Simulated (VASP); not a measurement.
# ScCo (Pm-3m) in VASP: a series of runs, part 2 of 2

VASP 6.6.1. Earlier steps stand in the parts before.

## (3) Single point, r2SCAN, collinear spin, ferromagnetic start

POSCAR reads:

```
ScCo
1.0
    3.1450000000      0.0000000000      0.0000000000
    0.0000000000      3.1450000000      0.0000000000
    0.0000000000      0.0000000000      6.2900000000
Sc Co
2 2
Direct
    0.5000000000      0.5000000000      0.2500000000
    0.5000000000      0.5000000000      0.7500000000
    0.0000000000      0.0000000000      0.0000000000
    0.0000000000      0.0000000000      0.5000000000
```

INCAR.step1 reads:

```
SYSTEM = ScCo
PREC     = Accurate       ! precision mode
ENCUT    = 520            ! plane-wave cutoff, eV
ISMEAR   = -1             ! smearing method
SIGMA    = 0.05           ! smearing width, eV
LREAL    = .False.        ! projectors in reciprocal space
LASPH    = .True.         ! aspherical terms in the spheres
NELM     = 150            ! most SCF steps
ISPIN    = 2              ! spin polarisation
MAGMOM   = 0 0 2 2        ! initial moments
LMAXMIX  = 4              ! l up to which the mixer works
NBANDS   = 32             ! bands
GGA      = PE             ! functional
ALGO     = Normal         ! electronic algorithm
EDIFF    = 1E-4           ! SCF threshold, eV
LWAVE    = .True.         ! write WAVECAR
LCHARG   = .False.        ! write CHGCAR
```

INCAR.step2 reads:

```
SYSTEM = ScCo
PREC     = Accurate       ! precision mode
ENCUT    = 520            ! plane-wave cutoff, eV
EDIFF    = 1E-6           ! SCF threshold, eV
ISMEAR   = -1             ! smearing method
SIGMA    = 0.05           ! smearing width, eV
LREAL    = .False.        ! projectors in reciprocal space
LASPH    = .True.         ! aspherical terms in the spheres
NELM     = 150            ! most SCF steps
ALGO     = Normal         ! electronic algorithm
ISIF     = 2              ! what is computed and relaxed
LWAVE    = .False.        ! write WAVECAR
LCHARG   = .False.        ! write CHGCAR
ISPIN    = 2              ! spin polarisation
MAGMOM   = 0 0 2 2        ! initial moments
LORBIT   = 11             ! projections on sites
LMAXMIX  = 4              ! l up to which the mixer works
METAGGA  = R2SCAN         ! meta-GGA
LMIXTAU  = .True.       
NBANDS   = 32             ! bands
ISTART   = 1
```

KPOINTS reads:

```
Automatic mesh
0
Gamma
  8 8 4
  0 0 0
```

Potentials or basis: VASP PAW PBE potentials, release 64 (Sc_sv, Co).

Started as:

```console
$ cat potpaw_PBE.64/Sc_sv/POTCAR potpaw_PBE.64/Co/POTCAR > POTCAR
$ cp INCAR.step1 INCAR
$ mpirun -np 1 vasp_std > vasp.out
$ cp INCAR.step2 INCAR
$ mpirun -np 1 vasp_std > vasp.out
```

OUTCAR:

```text
SYSTEM = ScCo
   PREC = Accurate
   ENCUT = 520
   EDIFF = 1E-6
   ISMEAR = -1
   LREAL = .False.
   LASPH = .True.
   NELM = 150
   ISIF = 2
   ISPIN = 2
   LORBIT = 11
   METAGGA = R2SCAN
   ISTART = 1

 ion  position               nearest neighbor table
   1  0.500  0.500  0.250-   3 2.72   4 2.72   3 2.72   4 2.72   3 2.72   4 2.72   3 2.72   4 2.72
                             2 3.15   2 3.15
   2  0.500  0.500  0.750-   3 2.72   4 2.72   3 2.72   4 2.72   3 2.72   4 2.72   3 2.72   4 2.72
                             1 3.15   1 3.15
   3  0.000  0.000  0.000-   1 2.72   2 2.72   1 2.72   2 2.72   1 2.72   2 2.72   1 2.72   2 2.72

   4  0.000  0.000  0.500-   1 2.72   2 2.72   1 2.72   2 2.72   1 2.72   2 2.72   1 2.72   2 2.72

[... 1940 lines left out ...]
     0.000000000  0.000000000  6.290000000     0.000000000  0.000000000  0.158982512

 POSITION                                       TOTAL-FORCE (eV/Angst)
 -----------------------------------------------------------------------------------
      1.57250      1.57250      1.57250         0.000000     -0.000000      0.000000
      1.57250      1.57250      4.71750        -0.000000     -0.000000      0.000000
      0.00000      0.00000      0.00000        -0.000000      0.000000      0.000000
      0.00000      0.00000      3.14500        -0.000000      0.000000     -0.000000
 -----------------------------------------------------------------------------------
    total drift:                                0.000000     -0.000000     -0.000000

  FREE ENERGIE OF THE ION-ELECTRON SYSTEM (eV)
  ---------------------------------------------------
  free  energy   TOTEN  =       -50.4313772415 eV

  energy  without entropy=      -50.4171225009  energy(sigma->0) =      -50.42424987

 total charge

# of ion       s       p       d       tot
------------------------------------------
    1        2.263   6.182   1.097   9.543
    2        2.263   6.182   1.097   9.543
    3        0.536   0.346   7.330   8.212
    4        0.536   0.346   7.330   8.212
--------------------------------------------------
tot          5.599  13.056  16.854  35.509

 magnetization (x)

# of ion       s       p       d       tot
------------------------------------------
    1       -0.026  -0.056  -0.366  -0.447
    2       -0.026  -0.056  -0.366  -0.447
    3        0.036  -0.098   1.200   1.138
    4        0.036  -0.098   1.200   1.138
--------------------------------------------------
tot          0.021  -0.307   1.668   1.381
```

Wall time 13 min (1 thread of Intel Xeon 8259CL, shared host); peak memory 0.29 GiB.

Results:

```yaml
Free_energy: -50.4314 eV
Pressure: -0.3 GPa
Net_moment: 0.72 μB per cell
Site_moments: Sc -0.45; Co +1.14 μB
Valence_electrons_inside_the_program's_atomic_spheres: Sc 9.54; Co 8.21
```

Levels at points of the mesh, in eV from the Fermi level:
Spin up:
```tsv
k point	band 18	band 19	band 20	band 21	band 22	band 23
(0.00, 0.00, 0.00)	-1.17	-1.17	-0.98	-0.36	1.64	2.21
(0.50, 0.00, 0.00)	-1.25	-0.98	-0.36	-0.15	1.64	1.66
(0.50, 0.50, 0.00)	-1.23	-0.41	-0.41	-0.41	-0.15	1.66
(0.00, 0.00, 0.50)	-1.26	-1.08	-1.08	1.83	1.83	1.95
(0.50, 0.00, 0.50)	-1.42	-0.48	-0.48	-0.25	-0.25	2.50
(0.50, 0.50, 0.50)	-1.24	-0.15	-0.15	0.41	0.41	0.41
```
Spin down:
| k point | band 16 | band 17 | band 18 | band 19 | band 20 | band 21 | band 22 | band 23 | band 24 | band 25 |
| --- | --- | --- | --- | --- | --- | --- | --- | --- | --- | --- |
| (0.00, 0.00, 0.00) | -0.41 | -0.41 | -0.41 | -0.18 | -0.14 | 0.97 | 2.03 | 2.44 | 2.44 | 2.89 |
| (0.50, 0.00, 0.00) | -0.58 | -0.19 | -0.14 | 0.91 | 0.91 | 0.97 | 1.73 | 1.91 | 2.03 | 2.44 |
| (0.50, 0.50, 0.00) | -1.03 | -1.03 | -1.03 | 0.91 | 0.91 | 1.73 | 1.76 | 1.76 | 1.91 | 2.73 |
| (0.00, 0.00, 0.50) | -0.51 | -0.51 | -0.51 | -0.28 | -0.28 | 2.20 | 2.20 | 2.82 | 2.82 | 3.36 |
| (0.50, 0.00, 0.50) | -0.78 | -0.44 | -0.44 | -0.24 | -0.24 | 1.85 | 1.85 | 2.08 | 2.08 | 2.77 |
| (0.50, 0.50, 0.50) | -1.34 | -0.20 | -0.20 | -0.20 | -0.20 | 1.75 | 1.75 | 1.94 | 1.94 | 3.65 |

Caveat: the PAW data sets were made with another functional, which shifts forces and pressure a little.

## (4) Single point, r2SCAN, collinear spin, ferrimagnetic start

POSCAR is that of step 3.

INCAR.step1 reads:

```
SYSTEM = ScCo
  PREC = Accurate
  ENCUT = 520
  ISMEAR = -1
  SIGMA = 0.05
  LREAL = .FALSE.
  LASPH = .TRUE.
  NELM = 150
  ISPIN = 2
  MAGMOM = 0.4 0.4 1.2 -1.2
  LMAXMIX = 4
  NBANDS = 32
  GGA = PE
  ALGO = Normal
  EDIFF = 1E-4
  LWAVE = .TRUE.
  LCHARG = .FALSE.
```

INCAR.step2 reads:

```
SYSTEM = ScCo
  PREC = Accurate
  ENCUT = 520
  EDIFF = 1E-6
  ISMEAR = -1
  SIGMA = 0.05
  LREAL = .FALSE.
  LASPH = .TRUE.
  NELM = 150
  ALGO = Normal
  ISIF = 2
  LWAVE = .FALSE.
  LCHARG = .FALSE.
  ISPIN = 2
  MAGMOM = 0.4 0.4 1.2 -1.2
  LORBIT = 11
  LMAXMIX = 4
  METAGGA = R2SCAN
  LMIXTAU = .TRUE.
  NBANDS = 32
  ISTART = 1
```

KPOINTS reads:

```
Automatic mesh
0
G
  8 8 4
  0 0 0
```

Potentials or basis: VASP PAW PBE potentials, release 64 (Sc_sv, Co).

Started as:

```console
$ cat potpaw_PBE.64/Sc_sv/POTCAR potpaw_PBE.64/Co/POTCAR > POTCAR
$ cp INCAR.step1 INCAR
$ mpirun -np 1 vasp_std > vasp.out
$ cp INCAR.step2 INCAR
$ mpirun -np 1 vasp_std > vasp.out
```

OUTCAR:

```text
SYSTEM = ScCo
   PREC = Accurate
   ENCUT = 520
   EDIFF = 1E-6
   ISMEAR = -1
   LREAL = .FALSE.
   LASPH = .TRUE.
   NELM = 150
   ISIF = 2
   ISPIN = 2
   LORBIT = 11
   METAGGA = R2SCAN
   ISTART = 1

 ion  position               nearest neighbor table
   1  0.500  0.500  0.250-   3 2.72   4 2.72   3 2.72   4 2.72   3 2.72   4 2.72   3 2.72   4 2.72
                             2 3.15   2 3.15
   2  0.500  0.500  0.750-   3 2.72   4 2.72   3 2.72   4 2.72   3 2.72   4 2.72   3 2.72   4 2.72
                             1 3.15   1 3.15
   3  0.000  0.000  0.000-   1 2.72   2 2.72   1 2.72   2 2.72   1 2.72   2 2.72   1 2.72   2 2.72

   4  0.000  0.000  0.500-   1 2.72   2 2.72   1 2.72   2 2.72   1 2.72   2 2.72   1 2.72   2 2.72

  LATTYP: Found a simple tetragonal cell.
 ALAT       =     3.1450000000
 C/A-ratio  =     2.0000000000

  Lattice vectors:

 A1 = (   3.1450000000,   0.0000000000,   0.0000000000)
 A2 = (   0.0000000000,   3.1450000000,   0.0000000000)
 A3 = (   0.0000000000,   0.0000000000,   6.2900000000)

Analysis of symmetry for initial positions (statically):
=====================================================================
 Subroutine PRICEL returns following result:

  LATTYP: Found a simple cubic cell.
 ALAT       =     3.1450000000

  Lattice vectors:

 A1 = (   3.1450000000,   0.0000000000,   0.0000000000)
 A2 = (   0.0000000000,   3.1450000000,   0.0000000000)
 A3 = (   0.0000000000,   0.0000000000,   3.1450000000)

   2 primitive cells build up your supercell.

 Routine SETGRP: Setting up the symmetry group for a
 simple tetragonal supercell.

 Subroutine GETGRP returns: Found 16 space group operations
 (whereof 16 operations were pure point group operations)
 out of a pool of 16 trial point group operations.

The static configuration has the point symmetry D_4h.

Analysis of symmetry for dynamics (positions and initial velocities):
=====================================================================
 Subroutine PRICEL returns following result:

[... 180 lines left out ...]
  ext. energy  EPLUGINS =         0.00000000
  ---------------------------------------------------
  free energy    TOTEN  =       -50.46476712 eV

  energy without entropy =      -50.45814381  energy(sigma->0) =      -50.46145546

 E-fermi :   6.4667     XC(G=0): -12.5752

 val. band max:        6.4586458473   @ k =   0.5000   0.2500   0.0000
 cond. band min:       6.5544369702   @ k =   0.5000   0.0000   0.2500
 fundamental gap:      0.0957911228
 Fermi energy:         6.4666885154

 spin component 1

 k-point     1 :       0.0000    0.0000    0.0000
  band No.  band energies     occupation
      1     -44.3651      1.00000
      2     -44.3296      1.00000
      3     -22.2640      1.00000
      4     -21.9161      1.00000
      5     -21.8902      1.00000
      6     -21.8902      1.00000
[... 829 lines left out ...]
     31      12.1323      0.00000
     32      12.3231      0.00000

 [... further k-points ...]

 spin component 2

 k-point     1 :       0.0000    0.0000    0.0000
  band No.  band energies     occupation
      1     -44.3650      1.00000
      2     -44.3296      1.00000
      3     -22.2640      1.00000
      4     -21.9161      1.00000
      5     -21.8902      1.00000
      6     -21.8902      1.00000
[... 829 lines left out ...]
     31      12.1323      0.00000
     32      12.3231      0.00000

 [... further k-points ...]
[... 5 lines left out ...]
  --------------------------------------------------------------------------------------
  -------------------------------------------------------------------------------------
  Total        0.3422765      0.3422765     -1.1030752      0.0000000     -0.0000000      0.0000000
  in kB        8.8144601      8.8144601    -28.4068951      0.0000000     -0.0000000      0.0000000
  external PRESSURE =      -3.5926583 kB  Pullay stress =       0.0000000 kB

 VOLUME and BASIS-vectors are now :
 -----------------------------------------------------------------------------
  energy-cutoff  :      520.00
  volume of cell :       62.21
      direct lattice vectors                 reciprocal lattice vectors
     3.145000000  0.000000000  0.000000000     0.317965024  0.000000000  0.000000000
     0.000000000  3.145000000  0.000000000     0.000000000  0.317965024  0.000000000
     0.000000000  0.000000000  6.290000000     0.000000000  0.000000000  0.158982512

 POSITION                                       TOTAL-FORCE (eV/Angst)
 -----------------------------------------------------------------------------------
      1.57250      1.57250      1.57250        -0.000000      0.000000     -0.000312
      1.57250      1.57250      4.71750         0.000000     -0.000000      0.000312
      0.00000      0.00000      0.00000         0.000000      0.000000      0.000000
      0.00000      0.00000      3.14500         0.000000      0.000000      0.000000
 -----------------------------------------------------------------------------------
    total drift:                                0.000000     -0.000000     -0.000000

  FREE ENERGIE OF THE ION-ELECTRON SYSTEM (eV)
  ---------------------------------------------------
  free  energy   TOTEN  =       -50.4647671157 eV

  energy  without entropy=      -50.4581438052  energy(sigma->0) =      -50.46145546

 total charge

# of ion       s       p       d       tot
------------------------------------------
    1        2.267   6.184   1.086   9.537
    2        2.267   6.184   1.086   9.537
    3        0.529   0.364   7.311   8.204
    4        0.529   0.364   7.311   8.204
--------------------------------------------------
tot          5.592  13.097  16.794  35.483

 magnetization (x)

# of ion       s       p       d       tot
------------------------------------------
    1        0.000   0.000   0.000   0.000
    2        0.000   0.000   0.000   0.000
    3        0.032  -0.054   1.188   1.165
    4       -0.032   0.054  -1.188  -1.165
--------------------------------------------------
tot          0.000  -0.000  -0.000  -0.000
```

OUTCAR.step1:

```text
SYSTEM = ScCo
   PREC = Accurate
   ENCUT = 520
   ISMEAR = -1
   LREAL = .FALSE.
   LASPH = .TRUE.
   NELM = 150
[... 1954 lines left out ...]
      1.57250      1.57250      4.71750        -0.000000     -0.000000     -0.000985
      0.00000      0.00000      0.00000        -0.000000      0.000000      0.000000
      0.00000      0.00000      3.14500        -0.000000      0.000000      0.000000
 -----------------------------------------------------------------------------------
    total drift:                                0.000000     -0.000000     -0.000000

  FREE ENERGIE OF THE ION-ELECTRON SYSTEM (eV)
  ---------------------------------------------------
  free  energy   TOTEN  =       -27.9987506157 eV

  energy  without entropy=      -27.9871738920  energy(sigma->0) =      -27.99296225
```

Wall time 14 min (1 thread of Intel Xeon 8259CL, shared host); peak memory 0.29 GiB.

What came out:

- Free energy: -50.4648 eV
- Pressure: -0.4 GPa
- Band gap on the k mesh: zero (filled and empty bands overlap)
- Net moment: 0.00 μB per cell
- Site moments: Sc +0.00; Co +1.17, -1.17 μB
- Valence electrons inside the program's atomic spheres: Sc 9.54; Co 8.20

Caveat: the PAW data sets were made with another functional, which shifts forces and pressure a little.

## (5) Overview

```csv
spin,gap on the mesh (eV),pressure (GPa),moment (μB)
off,none,-4.8,-
"collinear, ferromagnetic start",none,-0.3,0.72
"collinear, ferrimagnetic start",none,-0.4,0.00
```

Alike in all rows: task single point; level r2SCAN; potentials or basis VASP PAW PBE potentials, release 64 (Sc_sv, Co); cell as given; k mesh 8 × 8 × 4; cutoff (eV) 520; smearing fermi-dirac 0.05 eV.

Caveats: the PAW data sets were made with another functional, which shifts forces and pressure a little; the cell stands under tension (at least some runs).

Absolute energies hang on the potentials; compare differences alone.

The gap in the log of VASP goes by the Fermi energy; the results here count the filled bands.